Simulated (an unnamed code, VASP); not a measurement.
**FeI2 in two plane-wave programs**

Wanted: the spread between two codes on one cell, functional and k mesh. The cell is a member of a volume series, scaled by 0.96 from a relaxed one, so a pressure remains.

Program: the unnamed code. Level of theory: plane waves, with VASP 6.6.1 beside it; single point at r2SCAN. Results are calculated unless marked as measured.

## (1) The structure

Symmetry: C2/m, No. 12, monoclinic system. Conventional cell: a = 6.840 Å, b = 4.070 Å, c = 6.844 Å, α = 90.00°, β = 90.41°, γ = 90.00°. Fe has 6 I at 2.76 to 2.82 Å nearest. Nearest to I lie 3 Fe at 2.76 to 2.82 Å. Farther neighbours and most contacts between anions are not listed.

## (2) VASP: single point, r2SCAN, volume scaled by 0.96

A single point gives forces, pressure and levels at one fixed geometry, so differences don't come from the geometry; what else differs is listed under the comparison.

Lines of VASP's logs that name or quote its potential files are left out.

INCAR

```
SYSTEM = FeI2
PREC = Accurate
ENCUT = 400
EDIFF = 1E-06
NELM = 100
ISMEAR = 0
SIGMA = 0.05
LREAL = .FALSE.
ALGO = Normal
METAGGA = R2SCAN
LASPH = .TRUE.
NBANDS = 31
ISPIN = 2
MAGMOM = 3.488 -3.488 0.012 -0.012 0.012 -0.012
LMAXMIX = 4
LORBIT = 11
LWAVE = .FALSE.
LCHARG = .FALSE.
KPAR = 8
ISIF = 2
```

POSCAR

```
FeI2
1.0
    7.9581888011      0.1048807335     -0.0240087827
    2.0349618901      3.5246573851      0.0000000000
   -0.0216861805      0.0125205222      6.8435481817
Fe I
2 4
Direct
    0.0000000000      0.0000000000      0.0000000000
    0.5000000000      0.0000000000      0.0000000000
    0.8328615806      0.6671384194      0.2303342705
    0.3328615806      0.6671384194      0.2303342705
    0.1671384194      0.3328615806      0.7696657295
    0.6671384194      0.3328615806      0.7696657295
```

KPOINTS

```
Automatic mesh
0
Gamma
6 6 3
0 0 0
```

The projector-augmented-wave data sets are Fe and I (PBE family, release 64).

The run is started by

```bash
$ mpirun -np 8 vasp_std
```

Numbers of over 12 decimals in the logs are rounded to 6 here.

Log:

```text
[banner, memory and clock lines left out]
running    8 mpi-ranks, on    1 nodes
 distrk:  each k-point on    1 cores,    8 groups
 distr:  one band on    1 cores,    1 groups

 POSCAR found type information on POSCAR FeI
 POSCAR found :  2 types and       6 ions
|                                                                             |
|           W    W    AA    RRRRR   N    N  II  N    N   GGGG   !!!           |
|           W    W   A  A   R    R  NN   N  II  NN   N  G    G  !!!           |
|           W    W  A    A  R    R  N N  N  II  N N  N  G       !!!           |
|           W WW W  AAAAAA  RRRRR   N  N N  II  N  N N  G  GGG   !            |
|           WW  WW  A    A  R   R   N   NN  II  N   NN  G    G                |
|           W    W  A    A  R    R  N    N  II  N    N   GGGG   !!!           |
|                                                                             |
|     For optimal performance we recommend to set                             |
|       NCORE = 2 up to number-of-cores-per-socket                            |
|     NCORE specifies how many cores store one orbital (NPAR=cpu/NCORE).      |
|     This setting can greatly improve the performance of VASP for DFT.       |
|     The default, NCORE=1 might be grossly inefficient on modern             |
|     multi-core architectures or massively parallel machines. Do your        |
|     Unfortunately you need to use the default for GW and RPA                |
|     calculations (for HF NCORE is supported but not extensively tested      |
|     yet).                                                                   |
|                                                                             |

|                                                                             |
|               ----> ADVICE to this user running VASP <----                  |
|                                                                             |
|     You enforced a specific xc type in the INCAR file but a different       |
|     [... a line on the potential file left out ...]
|     I HOPE YOU KNOW WHAT YOU ARE DOING!                                     |
|                                                                             |

 LDA part: xc-table for (None), standard interpolation
 POSCAR, INCAR and KPOINTS ok, starting setup
 FFT: planning ... GRIDC
 FFT: planning ... GRID_SOFT
 FFT: planning ... GRID
 WAVECAR not read
 entering main loop
       N       E                     dE             d eps       ncg     rms          rms(c)
DAV:   1     0.191714483294E+03    0.19171E+03   -0.14730E+04  4960   0.103E+03
DAV:   2    -0.990701643699E+02   -0.29078E+03   -0.27738E+03  5002   0.260E+02
DAV:   3    -0.135248348820E+03   -0.36178E+02   -0.34790E+02  6689   0.989E+01
DAV:   4    -0.136840105910E+03   -0.15918E+01   -0.15851E+01  6631   0.244E+01
DAV:   5    -0.136887813455E+03   -0.47708E-01   -0.47661E-01  6763   0.425E+00    0.181E+01
DAV:   6    -0.133179035831E+03    0.37088E+01   -0.64715E+01  6760   0.103E+02    0.424E+01
DAV:   7    -0.127751325838E+03    0.54277E+01   -0.84946E+01  5570   0.879E+01    0.126E+01
DAV:   8    -0.128576198876E+03   -0.82487E+00   -0.39757E+00  6379   0.140E+01    0.769E+00
DAV:   9    -0.128666696773E+03   -0.90498E-01   -0.11212E+00  7527   0.168E+01    0.453E+00
DAV:  10    -0.128836072916E+03   -0.16938E+00   -0.58496E-01  7821   0.995E+00    0.199E+00
DAV:  11    -0.128863529131E+03   -0.27456E-01   -0.10668E-01  7269   0.328E+00    0.129E+00
DAV:  12    -0.128860477283E+03    0.30518E-02   -0.14792E-02  7171   0.219E+00    0.844E-01
DAV:  13    -0.128858050077E+03    0.24272E-02   -0.39025E-02  7241   0.345E+00    0.435E-01
DAV:  14    -0.128860118942E+03   -0.20689E-02   -0.11173E-02  7062   0.823E-01    0.250E-01
[...]
DAV:  18    -0.128861905397E+03   -0.20014E-03   -0.10243E-02  7733   0.737E-01    0.809E-02
DAV:  19    -0.128862073480E+03   -0.16808E-03   -0.43944E-03  7895   0.524E-01    0.446E-02
DAV:  20    -0.128862250462E+03   -0.17698E-03   -0.38953E-04  6306   0.163E-01    0.351E-02
DAV:  21    -0.128862255140E+03   -0.46783E-05   -0.12139E-05  6669   0.403E-02    0.253E-02
DAV:  22    -0.128862252428E+03    0.27121E-05   -0.15327E-04  7581   0.913E-02    0.142E-02
DAV:  23    -0.128862256337E+03   -0.39091E-05   -0.28759E-05  7688   0.425E-02    0.458E-03
DAV:  24    -0.128862259423E+03   -0.30859E-05   -0.40945E-06  4213   0.208E-02    0.292E-03
DAV:  25    -0.128862259637E+03   -0.21368E-06   -0.84325E-07  3496   0.808E-03
   1 F= -.12886226E+03 E0= -.12886226E+03  d E =-.730277E-15  mag=    -0.0000
```

OUTCAR, selected parts (step 2):

```text
ion  position               nearest neighbor table
   1  0.000  0.000  0.000-   4 2.76   6 2.76   5 2.82   3 2.82   3 2.82   5 2.82
   2  0.500  0.000  0.000-   3 2.76   5 2.76   4 2.82   6 2.82   4 2.82   6 2.82
   3  0.833  0.667  0.230-   2 2.76   1 2.82   1 2.82
   4  0.333  0.667  0.230-   1 2.76   2 2.82   2 2.82
   5  0.167  0.333  0.770-   2 2.76   1 2.82   1 2.82
   6  0.667  0.333  0.770-   1 2.76   2 2.82   2 2.82

  LATTYP: Found a simple monoclinic cell.
 ALAT       =     6.8395954418
 B/A-ratio  =     0.5950532915
 C/A-ratio  =     1.0005846184
 COS(beta)  =    -0.0071692663

 Subroutine GETGRP returns: Found  4 space group operations
 (whereof  4 operations were pure point group operations)

The static configuration has the point symmetry C_2h.

 Found     40 irreducible k-points:

   k-points           NKPTS =     40   k-points in BZ     NKDIM =     40   number of bands    NBANDS=     31

   dimension x,y,z NGX =    54 NGY =   28 NGZ =   48
   dimension x,y,z NGXF=   108 NGYF=   56 NGZF=   96

   ENCUT  =  400.0 eV  29.40 Ry    5.42 a.u.  12.98  6.64 11.16*2*pi/ulx,y,z

   NELECT =      44.0000    total number of electrons

 k-points in reciprocal lattice and weights: Automatic mesh
   0.00000000  0.00000000  0.00000000       0.009
   0.16666667  0.00000000 -0.00000000       0.019
   0.33333333  0.00000000 -0.00000000       0.019
   0.50000000  0.00000000 -0.00000000       0.009
  -0.00000000  0.16666667  0.00000000       0.037
   0.16666667  0.16666667 -0.00000000       0.019
   0.50000000  0.16666667 -0.00000000       0.037
  -0.33333333  0.16666667  0.00000000       0.019
   0.00000000  0.33333333  0.00000000       0.037
[...]
-0.33333333  0.50000000  0.33333333       0.019
  -0.16666667  0.50000000  0.33333333       0.019

 average (electrostatic) potential at core
       1 -51.0532       2 -51.0532       3 -97.0138       4 -97.0138       5 -97.0138
       6 -97.0138

 E-fermi :   3.9926

 spin component 1
 k-point     1 :       0.0000    0.0000    0.0000
  band No.  band energies     occupation
    ...
     18       2.6314      1.00000
     19       2.7100      1.00000
     20       2.9898      1.00000
     21       3.0639      1.00000
     22       3.4093      1.00000
     23       4.8654      0.00000
     24       5.0101      0.00000
     25       5.3430      0.00000
     26       6.5402      0.00000
     27       7.0685      0.00000
    ...

 k-point     2 :       0.1667    0.0000   -0.0000
  band No.  band energies     occupation
    ...
     18       2.4480      1.00000
     19       2.6070      1.00000
     20       2.9889      1.00000
     21       3.0974      1.00000
     22       3.4120      1.00000
     23       4.9115      0.00000
     24       4.9996      0.00000
     25       5.2753      0.00000
     26       6.5277      0.00000
     27       7.1792      0.00000
    ...

 k-point     3 :       0.3333    0.0000   -0.0000
  band No.  band energies     occupation
    ...
     18       2.1409      1.00000
     19       2.4115      1.00000
     20       2.8988      1.00000
     21       3.2103      1.00000
     22       3.4173      1.00000
     23       4.9535      0.00000
     24       4.9789      0.00000
     25       5.2208      0.00000
     26       6.5075      0.00000
     27       7.5055      0.00000
    ...

 k-point     4 :       0.5000    0.0000   -0.0000
  band No.  band energies     occupation
    ...
     18       1.9138      1.00000
     19       2.1356      1.00000
     20       2.9221      1.00000
     21       3.2484      1.00000
     22       3.4188      1.00000
     23       4.9507      0.00000
     24       4.9686      0.00000
     25       5.2243      0.00000
     26       6.4994      0.00000
     27       7.8965      0.00000
    ...

 k-point     5 :      -0.0000    0.1667    0.0000
  band No.  band energies     occupation
    ...
     18       2.2660      1.00000
     19       2.2899      1.00000
     20       2.6643      1.00000
     21       3.0831      1.00000
     22       3.6381      1.00000
     23       4.8352      0.00000
     24       4.9638      0.00000
     25       5.2704      0.00000
     26       6.3540      0.00000
     27       7.5332      0.00000
    ...

 k-point     6 :       0.1667    0.1667   -0.0000
  band No.  band energies     occupation
    ...
     18       2.0397      1.00000
     19       2.4883      1.00000
     20       2.8629      1.00000
     21       2.8951      1.00000
     22       3.6166      1.00000
     23       4.8320      0.00000
     24       4.9685      0.00000
     25       5.2599      0.00000
     26       6.3493      0.00000
     27       7.4149      0.00000
    ...

  Total        2.0148639      1.9322595      1.7286732     -0.0715375     -0.1022824      0.1784329
  in kB       16.9459741     16.2512315     14.5389727     -0.6016648     -0.8602444      1.5007068
  external PRESSURE =      15.9120594 kB  Pullay stress =       0.0000000 kB

  energy-cutoff  :      400.00
  volume of cell :      190.50
      direct lattice vectors                 reciprocal lattice vectors
     7.958188801  0.104880734 -0.024008783     0.126621797 -0.073105128  0.000534994
     2.034961890  3.524657385  0.000000000    -0.003769373  0.285891768 -0.000534994
    -0.021686180  0.012520522  6.843548182     0.000444219 -0.000256470  0.146124907

 POSITION                                       TOTAL-FORCE (eV/Angst)
 -----------------------------------------------------------------------------------
      0.00000      0.00000      0.00000        -0.000000     -0.000000     -0.000000
      3.97909      0.05244     -0.01200        -0.000000      0.000000     -0.000000
      7.98068      2.44167      1.55631         0.029349     -0.016945      0.225328
      4.00158      2.38923      1.56831         0.029349     -0.016945      0.225328
      1.99079      1.20039      5.26323        -0.029349      0.016945     -0.225328
      5.96988      1.25283      5.25123        -0.029349      0.016945     -0.225328
 -----------------------------------------------------------------------------------
    total drift:                               -0.000000     -0.000000      0.000000

  FREE ENERGIE OF THE ION-ELECTRON SYSTEM (eV)
  ---------------------------------------------------
  free  energy   TOTEN  =      -128.8622596368 eV

  energy  without entropy=     -128.8622596368  energy(sigma->0) =     -128.86225964

 total charge
# of ion       s       p       d       tot
------------------------------------------
    1        0.288   0.295   6.048   6.631
    2        0.288   0.295   6.048   6.631
    3        1.510   2.839   0.025   4.374
    4        1.510   2.839   0.025   4.374
    5        1.510   2.839   0.025   4.374
    6        1.510   2.839   0.025   4.374
--------------------------------------------------
tot          6.615  11.946  12.197  30.758

 magnetization (x)
# of ion       s       p       d       tot
------------------------------------------
    1        0.027   0.016   3.419   3.461
    2       -0.027  -0.016  -3.419  -3.461
    3        0.002   0.011  -0.001   0.013
    4       -0.002  -0.011   0.001  -0.013
    5        0.002   0.011  -0.001   0.013
    6       -0.002  -0.011   0.001  -0.013
--------------------------------------------------
tot          0.000   0.000   0.000   0.000

[... 1 further part left out ...]
```

The magnetic state follows from one typed start and may not be the lowest. The scan keeps the cell's shape and the fractional positions fixed.

(Continued in part 2 of 3.)

[Lines on the potential files, build, host, timing and source positions are cut from VASP's logs without a mark.]

[Logs are printed without paths, hosts, clocks, repeated set-up lines and the standing remarks that a program may print on its own settings, such as how far it seeks lower states.]

[Hosts, paths, dates, database ids (printed as entryN), source tags and the programs' standing remarks are cut or masked in the printed files.]
